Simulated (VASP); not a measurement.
# TaTe4Ir (Pmn2_1) in VASP: a series of runs

Runs on TaTe4Ir. Level: PBE+D3(BJ). Tasks: relaxation of cell and atoms.

All numbers are computed with VASP 6.6.1; they aren't measurements. Logs are shortened: lines on timing, memory, paths and dates and some standing lists are left out, and cuts for length are marked.

**1. Starting point**

It takes space group Pmn2_1 (No. 31, orthorhombic). The conventional cell has a = 3.808 Å, b = 12.605 Å, c = 14.100 Å, α = 90.00°, β = 90.00°, γ = 90.00°. Ta (site symmetry m) has 6 Te at 2.65 to 2.91 Å as nearest neighbours. Ta (site symmetry m) has 6 Te at 2.65 to 2.90 Å as nearest neighbours. Around Te (site symmetry m) lie 1 Ir at 2.70 Å and 2 Ta at 2.77 Å. Around Te (site symmetry m) lie 3 Ta at 2.88 to 2.91 Å. Te (site symmetry m) has 1 Ir at 2.70 Å and 2 Ta at 2.77 Å as nearest neighbours. Te (site symmetry m) is surrounded by 3 Ir at 2.66 to 2.70 Å. Te (site symmetry m) is surrounded by 3 Ta at 2.87 to 2.90 Å. Te (site symmetry m) has 1 Ta at 2.65 Å and 2 Ir at 2.72 Å as nearest neighbours.

The cell comes from a database or a generator and needn't be the stable form of this composition.

**2. Relaxation of cell and atoms, PBE+D3(BJ)**

The input, INCAR:

```
SYSTEM = TaTe4Ir
ALGO = Normal
EDIFF = 1E-6
EDIFFG = -0.01
ENCUT = 600
GGA = PE
IBRION = 2
ISIF = 3
ISMEAR = 0
IVDW = 12
KPAR = 4
LASPH = .True.
LCHARG = .False.
LREAL = .False.
LWAVE = .False.
NELM = 80
NSW = 90
PREC = Accurate
SIGMA = 0.03
```

The input, KPOINTS:

```
k-points
0
Gamma
  8 2 2
  0 0 0
```

The input, POSCAR:

```
TaTe4Ir
1.0
    3.8080487400      0.0000000000      0.0000000000
    0.0000000000     12.6048767800      0.0000000000
    0.0000000000      0.0000000000     14.0999161000
Ta Te Ir
4 16 4
Direct
    0.0000000000      0.0523407300      0.0047180600
    0.5000000000      0.9476592700      0.5047180600
    0.0000000000      0.2691011800      0.4903725300
    0.5000000000      0.7308988200      0.9903725300
    0.5000000000      0.1067334800      0.1385711600
    0.0000000000      0.8932665200      0.6385711600
    0.5000000000      0.1517719900      0.6016473300
    0.0000000000      0.8482280100      0.1016473300
    0.5000000000      0.3229127900      0.3560882100
    0.0000000000      0.6770872100      0.8560882100
    0.5000000000      0.4350236000      0.9016945100
    0.0000000000      0.5649764000      0.4016945100
    0.0000000000      0.0656721900      0.3946922000
    0.5000000000      0.9343278100      0.8946922000
    0.0000000000      0.1923931700      0.8646064300
    0.5000000000      0.8076068300      0.3646064300
    0.0000000000      0.3466673600      0.0901169800
    0.5000000000      0.6533326400      0.5901169800
    0.0000000000      0.4120424800      0.6282096000
    0.5000000000      0.5879575200      0.1282096000
    0.0000000000      0.5345208700      0.9988922700
    0.5000000000      0.4654791300      0.4988922700
    0.0000000000      0.7531312300      0.4934507300
    0.5000000000      0.2468687700      0.9934507300
```

Potentials or basis: VASP PAW PBE potentials, release 64 (Ta_pv, Te, Ir).

The run is started by

```sh
> cat potpaw_PBE.64/Ta_pv/POTCAR potpaw_PBE.64/Te/POTCAR potpaw_PBE.64/Ir/POTCAR > POTCAR
> mpirun -np 4 vasp_std > vasp.out
```

OUTCAR:

```text
SYSTEM = TaTe4Ir
   EDIFF = 1E-6
   EDIFFG = -0.01
   ENCUT = 600
   GGA = PE
   IBRION = 2
   ISIF = 3
   ISMEAR = 0
   IVDW = 12
   LASPH = .True.
   LREAL = .False.
   NELM = 80
   NSW = 90
   PREC = Accurate
 IVDW          = 12

 ion  position               nearest neighbor table
   1  0.000  0.052  0.005-  15 2.65   5 2.77   5 2.77  14 2.87  14 2.87   8 2.91  24 3.11  24 3.11

   2  0.500  0.948  0.505-  16 2.65   6 2.77   6 2.77  13 2.87  13 2.87   7 2.91  23 3.11  23 3.11

   3  0.000  0.269  0.490-  19 2.65   9 2.77   9 2.77   7 2.88   7 2.88  13 2.90  22 3.13  22 3.13
[... 27 lines left out ...]
  23  0.000  0.753  0.493-  18 2.66  18 2.66  12 2.70   6 2.70  16 2.72  16 2.72   2 3.11   2 3.11

  24  0.500  0.247  0.993-  17 2.66  17 2.66  11 2.70   5 2.70  15 2.72  15 2.72   1 3.11   1 3.11

  LATTYP: Found a simple orthorhombic cell.
 ALAT       =     3.8080487400
 B/A-ratio  =     3.3100618297
 C/A-ratio  =     3.7026616681

  Lattice vectors:

 A1 = (   3.8080487400,   0.0000000000,   0.0000000000)
 A2 = (   0.0000000000,  12.6048767800,   0.0000000000)
 A3 = (   0.0000000000,   0.0000000000,  14.0999161000)

Analysis of symmetry for initial positions (statically):
=====================================================================
 Subroutine PRICEL returns:
 Original cell was already a primitive cell.

 Routine SETGRP: Setting up the symmetry group for a
 simple orthorhombic supercell.

 Subroutine GETGRP returns: Found  4 space group operations
 (whereof  2 operations were pure point group operations)
 out of a pool of  8 trial point group operations.

The static configuration has the point symmetry C_1h.
 The point group associated with its full space group is C_2v.

Analysis of symmetry for dynamics (positions and initial velocities):
=====================================================================
 Subroutine PRICEL returns:
 Original cell was already a primitive cell.

 Routine SETGRP: Setting up the symmetry group for a
 simple orthorhombic supercell.

 Subroutine GETGRP returns: Found  4 space group operations
 (whereof  2 operations were pure point group operations)
 out of a pool of  8 trial point group operations.

The dynamic configuration has the point symmetry C_1h.
 The point group associated with its full space group is C_2v.

 Subroutine INISYM returns: Found  4 space group operations
 (whereof  2 operations are pure point group operations),
 and found     1 'primitive' translations

----------------------------------------------------------------------------------------

                                     Primitive cell

  volume of cell :     676.7958

  direct lattice vectors                    reciprocal lattice vectors
     3.808048740  0.000000000  0.000000000     0.262601681  0.000000000  0.000000000
     0.000000000 12.604876780  0.000000000     0.000000000  0.079334373  0.000000000
     0.000000000  0.000000000 14.099916100     0.000000000  0.000000000  0.070922408

  length of vectors
     3.808048740 12.604876780 14.099916100     0.262601681  0.079334373  0.070922408

  position of ions in fractional coordinates (direct lattice)
     0.000000000  0.052340730  0.004718060
     0.500000000  0.947659270  0.504718060
     0.000000000  0.269101180  0.490372530
     0.500000000  0.730898820  0.990372530
     0.500000000  0.106733480  0.138571160
     0.000000000  0.893266520  0.638571160
[... 16 lines left out ...]
     0.000000000  0.753131230  0.493450730
     0.500000000  0.246868770  0.993450730

  ion indices of the primitive-cell ions
   primitive index   ion index
                 1           1
                 2           2
                 3           3
                 4           4
                 5           5
                 6           6
[... 16 lines left out ...]
                23          23
                24          24

----------------------------------------------------------------------------------------

 KPOINTS: k-points

Automatic generation of k-mesh.
 Grid dimensions read from file:
 generate k-points for:    8    2    2

 Generating k-lattice:

  Cartesian coordinates                     Fractional coordinates (reciprocal lattice)
     0.032825210  0.000000000  0.000000000     0.125000000  0.000000000  0.000000000
     0.000000000  0.039667187  0.000000000     0.000000000  0.500000000  0.000000000
     0.000000000  0.000000000  0.035461204     0.000000000  0.000000000  0.500000000

  Length of vectors
     0.032825210  0.039667187  0.035461204

  Shift w.r.t. Gamma in fractional coordinates (k-lattice)
     0.000000000  0.000000000  0.000000000

 Subroutine IBZKPT returns following result:
 ===========================================

 Found     20 irreducible k-points:

 Following reciprocal coordinates:
            Coordinates               Weight
  0.000000  0.000000  0.000000      1.000000
  0.125000  0.000000  0.000000      2.000000
  0.250000  0.000000  0.000000      2.000000
  0.375000  0.000000  0.000000      2.000000
  0.500000  0.000000  0.000000      1.000000
  0.000000  0.500000  0.000000      1.000000
[... 12 lines left out ...]
  0.375000  0.500000  0.500000      2.000000
  0.500000  0.500000  0.500000      1.000000
   k-points           NKPTS =     20   k-points in BZ     NKDIM =     20   number of bands    NBANDS=    105
   number of dos      NEDOS =    301   number of ions     NIONS =     24
   total plane-waves  NPLWV = 388800
   dimension x,y,z NGX =    30 NGY =  108 NGZ =  120
   dimension x,y,z NGXF=    60 NGYF=  216 NGZF=  240
   ions per type =               4  16   4
   NGX,Y,Z   is equivalent  to a cutoff of  13.10, 14.24, 14.15 a.u.
   NGXF,Y,Z  is equivalent  to a cutoff of  26.19, 28.49, 28.30 a.u.
 SYSTEM =  TaTe4Ir
   PREC   = accura    normal or accurate (medium, high low for compatibility)
   ISTART =      0    job   : 0-new  1-cont  2-samecut
   ICHARG =      2    charge: 1-file 2-atom 10-const
   ISPIN  =      1    spin polarized calculation?
   LNONCOLLINEAR =      F non collinear calculations
   LSORBIT =      F    spin-orbit coupling
   LASPH  =      T    aspherical Exc in radial PAW
   ENCUT  =  600.0 eV  44.10 Ry    6.64 a.u.   7.61 25.18 28.16*2*pi/ulx,y,z
   NELM   =     80;   NELMIN=  2; NELMDL= -5     # of ELM steps
   EDIFF  = 0.1E-05   stopping-criterion for ELM
   LREAL  =      F    real-space projection
   EDIFFG = -.1E-01   stopping-criterion for IOM
   NSW    =     90    number of steps for IOM
   IBRION =      2    ionic relax: 0-MD 1-quasi-New 2-CG
   NFREE  =      1    steps in history (QN), initial steepest desc. (CG)
   ISIF   =      3    stress and relaxation
   ISYM   =      2    0-nonsym 1-usesym 2-fastsym
   POTIM  = 0.5000    time-step for ionic-motion
   TEBEG  =    0.0;   TEEND  =   0.0 temperature during run
   PSTRESS=    0.0 pullay stress
   NELECT =     176.0000    total number of electrons
   NUPDOWN=      -1.0000    fix difference up-down
   EMIN   =  10.00;   EMAX   =-10.00  energy-range for DOS
   EFERMI =   0.00;   METHOD = LEGACY
   ISMEAR =     0;   SIGMA  =   0.03  broadening in eV -4-tet -1-fermi 0-gaus
   EFERMI_NEDOS =   21; number of points for ismear=-14 and -15
   IALGO  =     38    algorithm
   IMIX   =      4    mixing-type and parameters
     AMIX     =   0.40;   BMIX     =  1.00
     AMIX_MAG =   1.60;   BMIX_MAG =  1.00
  volume/ion in A,a.u.               =      28.20       190.30
  Fermi-wavevector in a.u.,A,eV,Ry     =   1.044944  1.974659 14.856321  1.091909
  Thomas-Fermi vector in A             =   2.179719
   LORBIT       =      0    0 simple, 1 ext, 2 COOP (PROOUT), +10 PAW based schemes
   GGA     = PE    functional components
   LHFCALC =     F    Hartree Fock is set to
   AEXX    =    0.0000 exact exchange contribution
   IVDW    =    12    specifies the selected vdW correction
   LEPSILON=     F    determine dielectric tensor
   LRPA    =     F    only Hartree local field effects (RPA)
 conjugate gradient relaxation of ions
 non-spin polarized calculation
 Gauss-broadening in eV      SIGMA  =   0.03
  energy-cutoff  :      600.00
  volume of cell :      676.80
 maximum number of plane-waves:     22640
   NGX = 15   NGY = 51   NGZ = 57

--------------------------------------- Ionic step        1  -------------------------------------------

 number of electron     176.0000014 magnetization

 Free energy of the ion-electron system (eV)
  ---------------------------------------------------
  ext. energy  EPLUGINS =         0.00000000
  ---------------------------------------------------
  free energy    TOTEN  =      -141.58938332 eV

  energy without entropy =     -141.58806616  energy(sigma->0) =     -141.58872474

------------------------ aborting loop because EDIFF is reached ----------------------------------------

 Edisp (eV)  -11.38237

 E8    (eV) :    -5.3431
[... 171 lines left out ...]
  FREE ENERGIE OF THE ION-ELECTRON SYSTEM (eV)
  ---------------------------------------------------
  free  energy   TOTEN  =      -153.0851463321 eV

  energy  without entropy=     -153.0838742526  energy(sigma->0) =     -153.08451029

 E-fermi :   6.7483     XC(G=0):  -9.9505

 val. band max:        6.7460966932   @ k =   0.0000   0.0000   0.0000
 cond. band min:       6.7592145901   @ k =   0.0000   0.0000   0.0000
 fundamental gap:      0.0131178969
 Fermi energy:         6.7482569189

 k-point     1 :       0.0000    0.0000    0.0000
  band No.  band energies     occupation
      1     -28.4397      2.00000
      2     -28.4397      2.00000
      3     -28.4383      2.00000
      4     -28.4383      2.00000
      5     -28.3982      2.00000
      6     -28.3982      2.00000
[... 2049 lines left out ...]
     99       8.3253      0.00000
    100       8.3253      0.00000
 [bands above 100 left out]

[... ionic steps 4 to 25 ...]

--------------------------------------- Ionic step       26  -------------------------------------------

 number of electron     176.0000004 magnetization

------------------------ aborting loop because EDIFF is reached ----------------------------------------
[... 119 lines left out ...]
--------------------------------------- Ionic step       28  -------------------------------------------

 number of electron     176.0000004 magnetization

 Free energy of the ion-electron system (eV)
  ---------------------------------------------------
  ext. energy  EPLUGINS =         0.00000000
  ---------------------------------------------------
  free energy    TOTEN  =      -141.00350740 eV

  energy without entropy =     -141.00131589  energy(sigma->0) =     -141.00241165

 E-fermi :   7.7140     XC(G=0): -10.4145

 val. band max:        7.7078990564   @ k =   0.0000   0.5000   0.0000
 cond. band min:       7.7241272442   @ k =   0.0000   0.5000   0.5000
 fundamental gap:      0.0162281877
 Fermi energy:         7.7140263161

 k-point     1 :       0.0000    0.0000    0.0000
  band No.  band energies     occupation
      1     -27.5871      2.00000
      2     -27.5871      2.00000
      3     -27.5615      2.00000
      4     -27.5615      2.00000
      5     -27.5456      2.00000
      6     -27.5456      2.00000
[... 2049 lines left out ...]
     99       9.2135      0.00000
    100       9.2135      0.00000
 [bands above 100 left out]

------------------------ aborting loop because EDIFF is reached ----------------------------------------

 Edisp (eV)  -12.73449

 E8    (eV) :    -5.9697
[... 47 lines left out ...]
  FREE ENERGIE OF THE ION-ELECTRON SYSTEM (eV)
  ---------------------------------------------------
  free  energy   TOTEN  =      -153.7380004307 eV

  energy  without entropy=     -153.7358089209  energy(sigma->0) =     -153.73690468

 reached required accuracy - stopping structural energy minimisation
```

Run time: 2 h. Hardware: 4 MPI ranks of AMD EPYC 9R45 (Zen 5), shared host; peak memory 1.8 GiB.

What came out:

| Quantity | Value |
| --- | --- |
| Free energy | -153.7380 eV |
| Relaxed volume | 25.24 Å³/atom |
| Relaxed cell | a = 3.784 Å, b = 12.439 Å, c = 12.867 Å, α = 90.00°, β = 90.00°, γ = 90.00° |
| Space group after relaxing (to 0.05 Å) | Pmn2_1 (No. 31) |
| Energy gained by relaxing | 31.9 meV/atom |
| Ionic steps | 28 |
| Pressure after relaxing | 0.0 GPa |
| Largest force after relaxing | 0.010 eV/Å |
| Band gap on the k mesh | none (metal or under the smearing width) |
| Dispersion energy per atom | -0.531 eV |

Forces on the atoms (eV/Å):
```
Ta   0.000  0.001 -0.007
Ta   0.000 -0.001 -0.007
Ta   0.000  0.001  0.004
Ta   0.000 -0.001  0.004
Te   0.000 -0.008  0.001
Te   0.000  0.008  0.001
Te   0.000  0.006  0.007
Te   0.000 -0.006  0.007
Te   0.000 -0.002  0.002
Te   0.000  0.002  0.002
Te   0.000  0.000 -0.010
Te   0.000  0.000 -0.010
Te   0.000  0.001  0.002
Te   0.000 -0.001  0.002
Te   0.000 -0.005 -0.003
Te   0.000  0.005 -0.003
Te   0.000 -0.004  0.007
Te   0.000  0.004  0.007
Te   0.000 -0.002  0.001
Te   0.000  0.002  0.001
Ir   0.000 -0.005  0.002
Ir   0.000  0.005  0.002
Ir   0.000 -0.001 -0.005
Ir   0.000  0.001 -0.005
```

The path:
```
step  energy change (eV)  largest force (eV/Å)  pressure (GPa)  volume (Å³)
   1              0.0000                0.3113           -1.60       676.80
   2             -0.0861                0.7589            1.68       649.55
   3             -0.1134                0.6064            0.55       658.30
   4             -0.2525                0.3468            0.24       650.68
   5             -0.3088                0.3466           -0.08       641.47
   6             -0.4467                0.2101           -0.21       634.00
   7             -0.5772                0.6374           -0.19       618.07
   8             -0.6966                0.3801            0.09       608.67
   9             -0.7276                0.3268            0.54       599.34
  10             -0.7299                0.3141            0.44       601.43
  11             -0.7449                0.2092           -0.64       606.85
  12             -0.7482                0.2385           -0.33       605.23
  13             -0.7566                0.1714            0.26       603.15
  14             -0.7577                0.1227            0.11       603.67
  15             -0.7615                0.0648            0.01       604.75
  16             -0.7621                0.0587           -0.04       605.37
  17             -0.7641                0.0420            0.05       605.25
  18             -0.7645                0.0487            0.10       605.18
  19             -0.7649                0.0437           -0.16       606.63
  20             -0.7652                0.0350           -0.06       606.06
  21             -0.7657                0.0186           -0.01       605.84
  22             -0.7658                0.0204            0.00       605.77
  23             -0.7658                0.0212            0.00       605.75
  24             -0.7660                0.0125            0.01       605.73
  25             -0.7660                0.0191            0.02       605.69
  26             -0.7661                0.0134           -0.03       605.91
  27             -0.7661                0.0124           -0.04       605.95
  28             -0.7663                0.0098           -0.01       605.71
```

Final structure:
```xyz
24
Lattice="3.7845 0.0000 0.0000 0.0000 12.4389 0.0000 0.0000 0.0000 12.8672" Properties=species:S:1:pos:R:3 pbc="T T T"
Ta    0.0000    0.6869    0.0688
Ta    1.8922   11.7519    6.5024
Ta    0.0000    3.3652    6.3156
Ta    1.8922    9.0737   12.7492
Te    1.8922    1.3306    1.9877
Te    0.0000   11.1083    8.4213
Te    1.8922    1.8712    7.8574
Te    0.0000   10.5677    1.4238
Te    1.8922    4.0074    4.3954
Te    0.0000    8.4315   10.8289
Te    1.8922    5.4171   11.4830
Te    0.0000    7.0218    5.0494
Te    0.0000    0.8098    4.9972
Te    1.8922   11.6291   11.4308
Te    0.0000    2.3995   10.8969
Te    1.8922   10.0394    4.4633
Te    0.0000    4.2920    1.2534
Te    1.8922    8.1469    7.6870
Te    0.0000    5.1557    8.2894
Te    1.8922    7.2832    1.8558
Ir    0.0000    6.6736    0.0019
Ir    1.8922    5.7653    6.4354
Ir    0.0000    9.4049    6.3137
Ir    1.8922    3.0340   12.7473
```

Levels at points of the mesh, in eV from the Fermi level:
| k point | band 85 | band 86 | band 87 | band 88 | band 89 | band 90 | band 91 | band 92 |
| --- | --- | --- | --- | --- | --- | --- | --- | --- |
| (0.00, 0.00, 0.00) | -0.31 | -0.24 | -0.16 | -0.05 | -0.01 | 0.04 | 0.19 | 0.28 |
| (0.50, 0.00, 0.00) | -1.65 | -1.65 | -1.54 | -1.54 | 0.50 | 0.50 | 0.71 | 0.71 |
| (0.00, 0.50, 0.00) | -0.35 | -0.23 | -0.05 | -0.04 | -0.01 | 0.13 | 0.25 | 0.34 |
| (0.50, 0.50, 0.00) | -1.73 | -1.73 | -1.55 | -1.55 | 0.68 | 0.68 | 0.81 | 0.81 |
| (0.00, 0.00, 0.50) | -0.38 | -0.38 | -0.20 | -0.20 | 0.05 | 0.05 | 0.10 | 0.10 |
| (0.50, 0.00, 0.50) | -1.68 | -1.68 | -1.53 | -1.53 | 0.38 | 0.38 | 0.81 | 0.81 |
| (0.00, 0.50, 0.50) | -0.35 | -0.35 | -0.14 | -0.14 | 0.01 | 0.01 | 0.18 | 0.18 |
| (0.50, 0.50, 0.50) | -1.71 | -1.71 | -1.62 | -1.62 | 0.48 | 0.48 | 0.87 | 0.87 |

Spin-orbit coupling is left out, which matters for the levels of Ir, Ta, Te.

(Part 1 of 2 ends here.)
